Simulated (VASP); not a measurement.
The cell holds one Nb (bcc) (110) slab, with vacuum along c, ions free to move until forces fall under 0.03 eV/Å, no reconstruction beyond this cell, dipole correction on.

Data:

```xyz
6
Lattice="2.8653 0.0000 0.0000 -0.9551 2.7015 0.0000 0.0000 0.0000 29.0764" Properties=species:S:1:pos:R:3 pbc="T T T"
Nb     1.9102     0.6754     8.8051
Nb     0.0000     2.0261    11.0218
Nb     1.9102     0.6754    13.3747
Nb     0.0000     2.0261    15.7017
Nb     1.9102     0.6754    18.0545
Nb     0.0000     2.0261    20.2713
```

Method: PBE GGA, VASP's PBE PAW potentials (set 64) (plane waves; VASP 6.6.1). Settings: 400 eV cut-off, 10×10×1 Γ-centred mesh, first-order Methfessel-Paxton smearing of 0.10 eV, potentials Nb_sv.

Slab and bulk use different k-meshes, so the surface energy is good to a few per cent at best.

```
Quantity                                                     Value
------------------------  ----------------------------------------
surface energy                                           2.10 J/m²
work function                                              4.46 eV
band gap (on the k-mesh)  none (metal, semimetal or under 0.01 eV)
```

Measured: work function 4.63 eV (computed value off by -0.17 eV), as given by Richard Tran et al., Surface Science (2019), arXiv:1902.07811.

The cell is a thin slab with vacuum, built from Nb (bcc): (110) face.
